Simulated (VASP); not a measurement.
# SnClF (P4/nmm) in VASP: single point with PBEsol

Aim: the single point of SnClF with PBEsol.

Program: VASP 6.6.1. These are calculated values, not measurements. Logs are shortened: lines on timing, memory, paths and dates and some standing lists are left out, and cuts for length are marked.

## 1. The cell of the first run

The structure is tetragonal, space group P4/nmm (No. 129). The conventional cell has a = 4.055 Å, b = 4.055 Å, c = 7.364 Å, α = 90.00°, β = 90.00°, γ = 90.00°. Within 3.3 Å of Sn (site symmetry 4mm) lie 4 F at 2.52 Å and 5 Cl at 3.06 to 3.29 Å. Cl (site symmetry 4mm) has 6 Sn at 3.06 to 4.07 Å and 4 F at 3.28 Å and 8 Cl at 3.63 to 4.05 Å within 4.1 Å. Within 3.3 Å of F (site symmetry -4m2) lie 4 Sn at 2.52 Å and 4 F at 2.87 Å and 4 Cl at 3.28 Å.

## 2. Single point, PBEsol

INCAR

```
PREC = Accurate
ENCUT = 520
EDIFF = 1E-7
ISMEAR = 1
SIGMA = 0.1
LREAL = False
LASPH = True
NELM = 100
ALGO = Normal
ISIF = 2
LWAVE = False
LCHARG = False
GGA = PS
NBANDS = 37
```

KPOINTS

```
Automatic mesh
0
Gamma
  6 6 4
```

POSCAR

```
SnClF
1.0
    4.0549780000      0.0000000000      0.0000000000
    0.0000000000      4.0549780000      0.0000000000
    0.0000000000      0.0000000000      7.3638700000
Sn Cl F
2 2 2
Direct
    0.0000000000      0.5000000000      0.7963900000
    0.5000000000      0.0000000000      0.2036100000
    0.5000000000      0.0000000000      0.6506330000
    0.0000000000      0.5000000000      0.3493670000
    0.5000000000      0.5000000000      0.0000000000
    0.0000000000      0.0000000000      0.0000000000
```

Potentials or basis: VASP PAW PBE potentials, release 64 (Sn_d, Cl, F).

The run is started by

```console
$ cat potpaw_PBE.64/Sn_d/POTCAR potpaw_PBE.64/Cl/POTCAR potpaw_PBE.64/F/POTCAR > POTCAR
$ mpirun -np 1 vasp_std > vasp.out
```

OUTCAR:

```text
PREC = Accurate
   ENCUT = 520
   EDIFF = 1E-7
   ISMEAR = 1
   LREAL = False
   LASPH = True
   NELM = 100
   ISIF = 2
   GGA = PS

 ion  position               nearest neighbor table
   1  0.000  0.500  0.796-   5 2.52   6 2.52   6 2.52   5 2.52   3 3.06   3 3.06   3 3.06   3 3.06

   2  0.500  0.000  0.204-   5 2.52   6 2.52   5 2.52   6 2.52   4 3.06   4 3.06   4 3.06   4 3.06

   3  0.500  0.000  0.651-   1 3.06   1 3.06   1 3.06   1 3.06
   4  0.000  0.500  0.349-   2 3.06   2 3.06   2 3.06   2 3.06
   5  0.500  0.500  0.000-   1 2.52   2 2.52   2 2.52   1 2.52
   6  0.000  0.000  0.000-   1 2.52   2 2.52   1 2.52   2 2.52

  LATTYP: Found a simple tetragonal cell.
 ALAT       =     4.0549780000
 C/A-ratio  =     1.8160073865

  Lattice vectors:

 A1 = (   4.0549780000,   0.0000000000,   0.0000000000)
 A2 = (   0.0000000000,   4.0549780000,   0.0000000000)
 A3 = (   0.0000000000,   0.0000000000,   7.3638700000)

Analysis of symmetry for initial positions (statically):
=====================================================================
 Subroutine PRICEL returns:
 Original cell was already a primitive cell.

 Routine SETGRP: Setting up the symmetry group for a
 simple tetragonal supercell.

 Subroutine GETGRP returns: Found 16 space group operations
 (whereof  8 operations were pure point group operations)
 out of a pool of 16 trial point group operations.

The static configuration has the point symmetry D_2d.
 The point group associated with its full space group is D_4h.

Analysis of symmetry for dynamics (positions and initial velocities):
=====================================================================
 Subroutine PRICEL returns:
 Original cell was already a primitive cell.

 Routine SETGRP: Setting up the symmetry group for a
 simple tetragonal supercell.

 Subroutine GETGRP returns: Found 16 space group operations
 (whereof  8 operations were pure point group operations)
 out of a pool of 16 trial point group operations.

The dynamic configuration has the point symmetry D_2d.
 The point group associated with its full space group is D_4h.

 Subroutine INISYM returns: Found 16 space group operations
 (whereof  8 operations are pure point group operations),
 and found     1 'primitive' translations

----------------------------------------------------------------------------------------

                                     Primitive cell

  volume of cell :     121.0830

  direct lattice vectors                    reciprocal lattice vectors
     4.054978000  0.000000000  0.000000000     0.246610462  0.000000000  0.000000000
     0.000000000  4.054978000  0.000000000     0.000000000  0.246610462  0.000000000
     0.000000000  0.000000000  7.363870000     0.000000000  0.000000000  0.135798160

  length of vectors
     4.054978000  4.054978000  7.363870000     0.246610462  0.246610462  0.135798160

  position of ions in fractional coordinates (direct lattice)
     0.000000000  0.500000000  0.796390000
     0.500000000  0.000000000  0.203610000
     0.500000000  0.000000000  0.650633000
     0.000000000  0.500000000  0.349367000
     0.500000000  0.500000000  0.000000000
     0.000000000  0.000000000  0.000000000

  ion indices of the primitive-cell ions
   primitive index   ion index
                 1           1
                 2           2
                 3           3
                 4           4
                 5           5
                 6           6

----------------------------------------------------------------------------------------

 KPOINTS: Automatic mesh

Automatic generation of k-mesh.
 Grid dimensions read from file:
 generate k-points for:    6    6    4

 Generating k-lattice:

  Cartesian coordinates                     Fractional coordinates (reciprocal lattice)
     0.041101744  0.000000000  0.000000000     0.166666667  0.000000000  0.000000000
     0.000000000  0.041101744  0.000000000     0.000000000  0.166666667  0.000000000
     0.000000000  0.000000000  0.033949540     0.000000000  0.000000000  0.250000000

  Length of vectors
     0.041101744  0.041101744  0.033949540

  Shift w.r.t. Gamma in fractional coordinates (k-lattice)
     0.000000000  0.000000000  0.000000000

 Subroutine IBZKPT returns following result:
 ===========================================

 Found     30 irreducible k-points:

 Following reciprocal coordinates:
            Coordinates               Weight
  0.000000  0.000000  0.000000      1.000000
  0.166667  0.000000  0.000000      4.000000
  0.333333  0.000000  0.000000      4.000000
  0.500000  0.000000  0.000000      2.000000
  0.166667  0.166667  0.000000      4.000000
  0.333333  0.166667  0.000000      8.000000
[... 16 lines left out ...]
  0.333333  0.000000  0.500000      4.000000
  0.500000  0.000000  0.500000      2.000000
 [... further k-points ...]
   k-points           NKPTS =     30   k-points in BZ     NKDIM =     30   number of bands    NBANDS=     37
   number of dos      NEDOS =    301   number of ions     NIONS =      6
   total plane-waves  NPLWV =  50400
   dimension x,y,z NGX =    30 NGY =   30 NGZ =   56
   dimension x,y,z NGXF=    60 NGYF=   60 NGZF=  112
   ions per type =               2   2   2
   NGX,Y,Z   is equivalent  to a cutoff of  12.30, 12.30, 12.64 a.u.
   NGXF,Y,Z  is equivalent  to a cutoff of  24.60, 24.60, 25.28 a.u.
 SYSTEM =  unknown system
   PREC   = accura    normal or accurate (medium, high low for compatibility)
   ISTART =      0    job   : 0-new  1-cont  2-samecut
   ICHARG =      2    charge: 1-file 2-atom 10-const
   ISPIN  =      1    spin polarized calculation?
   LNONCOLLINEAR =      F non collinear calculations
   LSORBIT =      F    spin-orbit coupling
   LASPH  =      T    aspherical Exc in radial PAW
   ENCUT  =  520.0 eV  38.22 Ry    6.18 a.u.   7.54  7.54 13.69*2*pi/ulx,y,z
   NELM   =    100;   NELMIN=  2; NELMDL= -5     # of ELM steps
   EDIFF  = 0.1E-06   stopping-criterion for ELM
   LREAL  =      F    real-space projection
   EDIFFG = 0.1E-05   stopping-criterion for IOM
   NSW    =      0    number of steps for IOM
   IBRION =     -1    ionic relax: 0-MD 1-quasi-New 2-CG
   NFREE  =      0    steps in history (QN), initial steepest desc. (CG)
   ISIF   =      2    stress and relaxation
   ISYM   =      2    0-nonsym 1-usesym 2-fastsym
   POTIM  = 0.5000    time-step for ionic-motion
   TEBEG  =    0.0;   TEEND  =   0.0 temperature during run
   PSTRESS=    0.0 pullay stress
   NELECT =      56.0000    total number of electrons
   NUPDOWN=      -1.0000    fix difference up-down
   EMIN   =  10.00;   EMAX   =-10.00  energy-range for DOS
   EFERMI =   0.00;   METHOD = LEGACY
   ISMEAR =     1;   SIGMA  =   0.10  broadening in eV -4-tet -1-fermi 0-gaus
   EFERMI_NEDOS =   21; number of points for ismear=-14 and -15
   IALGO  =     38    algorithm
   IMIX   =      4    mixing-type and parameters
     AMIX     =   0.40;   BMIX     =  1.00
     AMIX_MAG =   1.60;   BMIX_MAG =  1.00
  volume/ion in A,a.u.               =      20.18       136.18
  Fermi-wavevector in a.u.,A,eV,Ry     =   1.266027  2.392445 21.807766  1.602826
  Thomas-Fermi vector in A             =   2.399250
   LORBIT       =      0    0 simple, 1 ext, 2 COOP (PROOUT), +10 PAW based schemes
   GGA     = PS    functional components
   LHFCALC =     F    Hartree Fock is set to
   AEXX    =    0.0000 exact exchange contribution
   IVDW    =     0    specifies the selected vdW correction
   LEPSILON=     F    determine dielectric tensor
   LRPA    =     F    only Hartree local field effects (RPA)
 non-spin polarized calculation
 Methfessel and Paxton  Order N= 1 SIGMA  =   0.10
  energy-cutoff  :      520.00
  volume of cell :      121.08
 maximum number of plane-waves:      3315
   NGX = 15   NGY = 15   NGZ = 27

 number of electron      55.9999998 magnetization

 Free energy of the ion-electron system (eV)
  ---------------------------------------------------
  ext. energy  EPLUGINS =         0.00000000
  ---------------------------------------------------
  free energy    TOTEN  =       -26.08752727 eV

  energy without entropy =      -26.08873212  energy(sigma->0) =      -26.08792888

 E-fermi :   3.3248     XC(G=0):  -9.8165

 val. band max:        3.2644221840   @ k =   0.5000   0.0000   0.0000
 cond. band min:       5.7734593636   @ k =   0.0000   0.0000   0.5000
 fundamental gap:      2.5090371796
 Fermi energy:         3.3247792945

 k-point     1 :       0.0000    0.0000    0.0000
  band No.  band energies     occupation
      1     -18.9676      2.00000
      2     -18.5778      2.00000
      3     -16.9924      2.00000
      4     -16.9914      2.00000
      5     -16.9854      2.00000
      6     -16.9842      2.00000
[... 29 lines left out ...]
     36      11.9134      0.00000
     37      12.6495      0.00000

 k-point     2 :       0.1667    0.0000    0.0000
  band No.  band energies     occupation
      1     -18.9430      2.00000
      2     -18.6064      2.00000
      3     -16.9910      2.00000
      4     -16.9886      2.00000
      5     -16.9838      2.00000
      6     -16.9832      2.00000
[... 29 lines left out ...]
     36      12.5456      0.00000
     37      12.6218      0.00000

 k-point     3 :       0.3333    0.0000    0.0000
  band No.  band energies     occupation
      1     -18.8758      2.00000
      2     -18.6825      2.00000
      3     -16.9907      2.00000
      4     -16.9883      2.00000
      5     -16.9808      2.00000
      6     -16.9760      2.00000
[... 29 lines left out ...]
     36      12.5709      0.00000
     37      13.1581      0.00000
[... 761 lines left out ...]
 k-point    23 :       0.3333    0.0000    0.5000
  band No.  band energies     occupation
      1     -18.8758      2.00000
      2     -18.6827      2.00000
      3     -16.9914      2.00000
      4     -16.9891      2.00000
      5     -16.9808      2.00000
      6     -16.9753      2.00000
[... 29 lines left out ...]
     36      13.3718      0.00000
     37      13.5648      0.00000

 k-point    24 :       0.5000    0.0000    0.5000
  band No.  band energies     occupation
      1     -18.7814      2.00000
      2     -18.7814      2.00000
      3     -16.9904      2.00000
      4     -16.9904      2.00000
      5     -16.9786      2.00000
      6     -16.9786      2.00000
[... 29 lines left out ...]
     36      12.8276      0.00000
     37      14.3352      0.00000

 [... further k-points ...]

------------------------ aborting loop because EDIFF is reached ----------------------------------------

  FORCE on cell =-STRESS in cart. coord.  units (eV):
  Direction    XX          YY          ZZ          XY          YZ          ZX
  --------------------------------------------------------------------------------------
  -------------------------------------------------------------------------------------
  Total       -2.7416737     -2.7416737     -2.3699785      0.0000000     -0.0000000      0.0000000
  in kB      -36.2779906    -36.2779906    -31.3596982      0.0000000     -0.0000000      0.0000000
  external PRESSURE =     -34.6385598 kB  Pullay stress =       0.0000000 kB

 VOLUME and BASIS-vectors are now :
 -----------------------------------------------------------------------------
  energy-cutoff  :      520.00
  volume of cell :      121.08
      direct lattice vectors                 reciprocal lattice vectors
     4.054978000  0.000000000  0.000000000     0.246610462  0.000000000  0.000000000
     0.000000000  4.054978000  0.000000000     0.000000000  0.246610462  0.000000000
     0.000000000  0.000000000  7.363870000     0.000000000  0.000000000  0.135798160

 POSITION                                       TOTAL-FORCE (eV/Angst)
 -----------------------------------------------------------------------------------
      0.00000      2.02749      5.86451         0.000000     -0.000000      0.181666
      2.02749      0.00000      1.49936        -0.000000     -0.000000     -0.181666
      2.02749      0.00000      4.79118         0.000000     -0.000000      0.091107
      0.00000      2.02749      2.57269        -0.000000     -0.000000     -0.091107
      2.02749      2.02749      0.00000         0.000000     -0.000000      0.000000
      0.00000      0.00000      0.00000         0.000000      0.000000      0.000000
 -----------------------------------------------------------------------------------
    total drift:                                0.000000      0.000000      0.000000

  FREE ENERGIE OF THE ION-ELECTRON SYSTEM (eV)
  ---------------------------------------------------
  free  energy   TOTEN  =       -26.0875272695 eV

  energy  without entropy=      -26.0887321156  energy(sigma->0) =      -26.08792888
```

Run time: 2.6 min. Hardware: 1 thread of AMD EPYC 7R13, shared host; peak memory 0.25 GiB.

Results:

- Free energy: -26.0875 eV
- Pressure: -3.5 GPa
- Largest force: 0.182 eV/Å
- Band gap on the k mesh: 2.51 eV (least direct gap 2.76 eV)

Forces on the atoms (eV/Å):
```
Sn   0.000  0.000  0.182
Sn   0.000  0.000 -0.182
Cl   0.000  0.000  0.091
Cl   0.000  0.000 -0.091
F    0.000  0.000  0.000
F    0.000  0.000  0.000
```

Stress tensor (GPa, compression positive):
```
-3.63  0.00  0.00
 0.00 -3.63  0.00
 0.00  0.00 -3.14
```

Caveat: the cell stands under tension; the PAW data sets were made with another functional, which shifts forces and pressure a little; spin-orbit coupling is left out, which moves the levels of the heavy elements. A k mesh can miss the band edges.
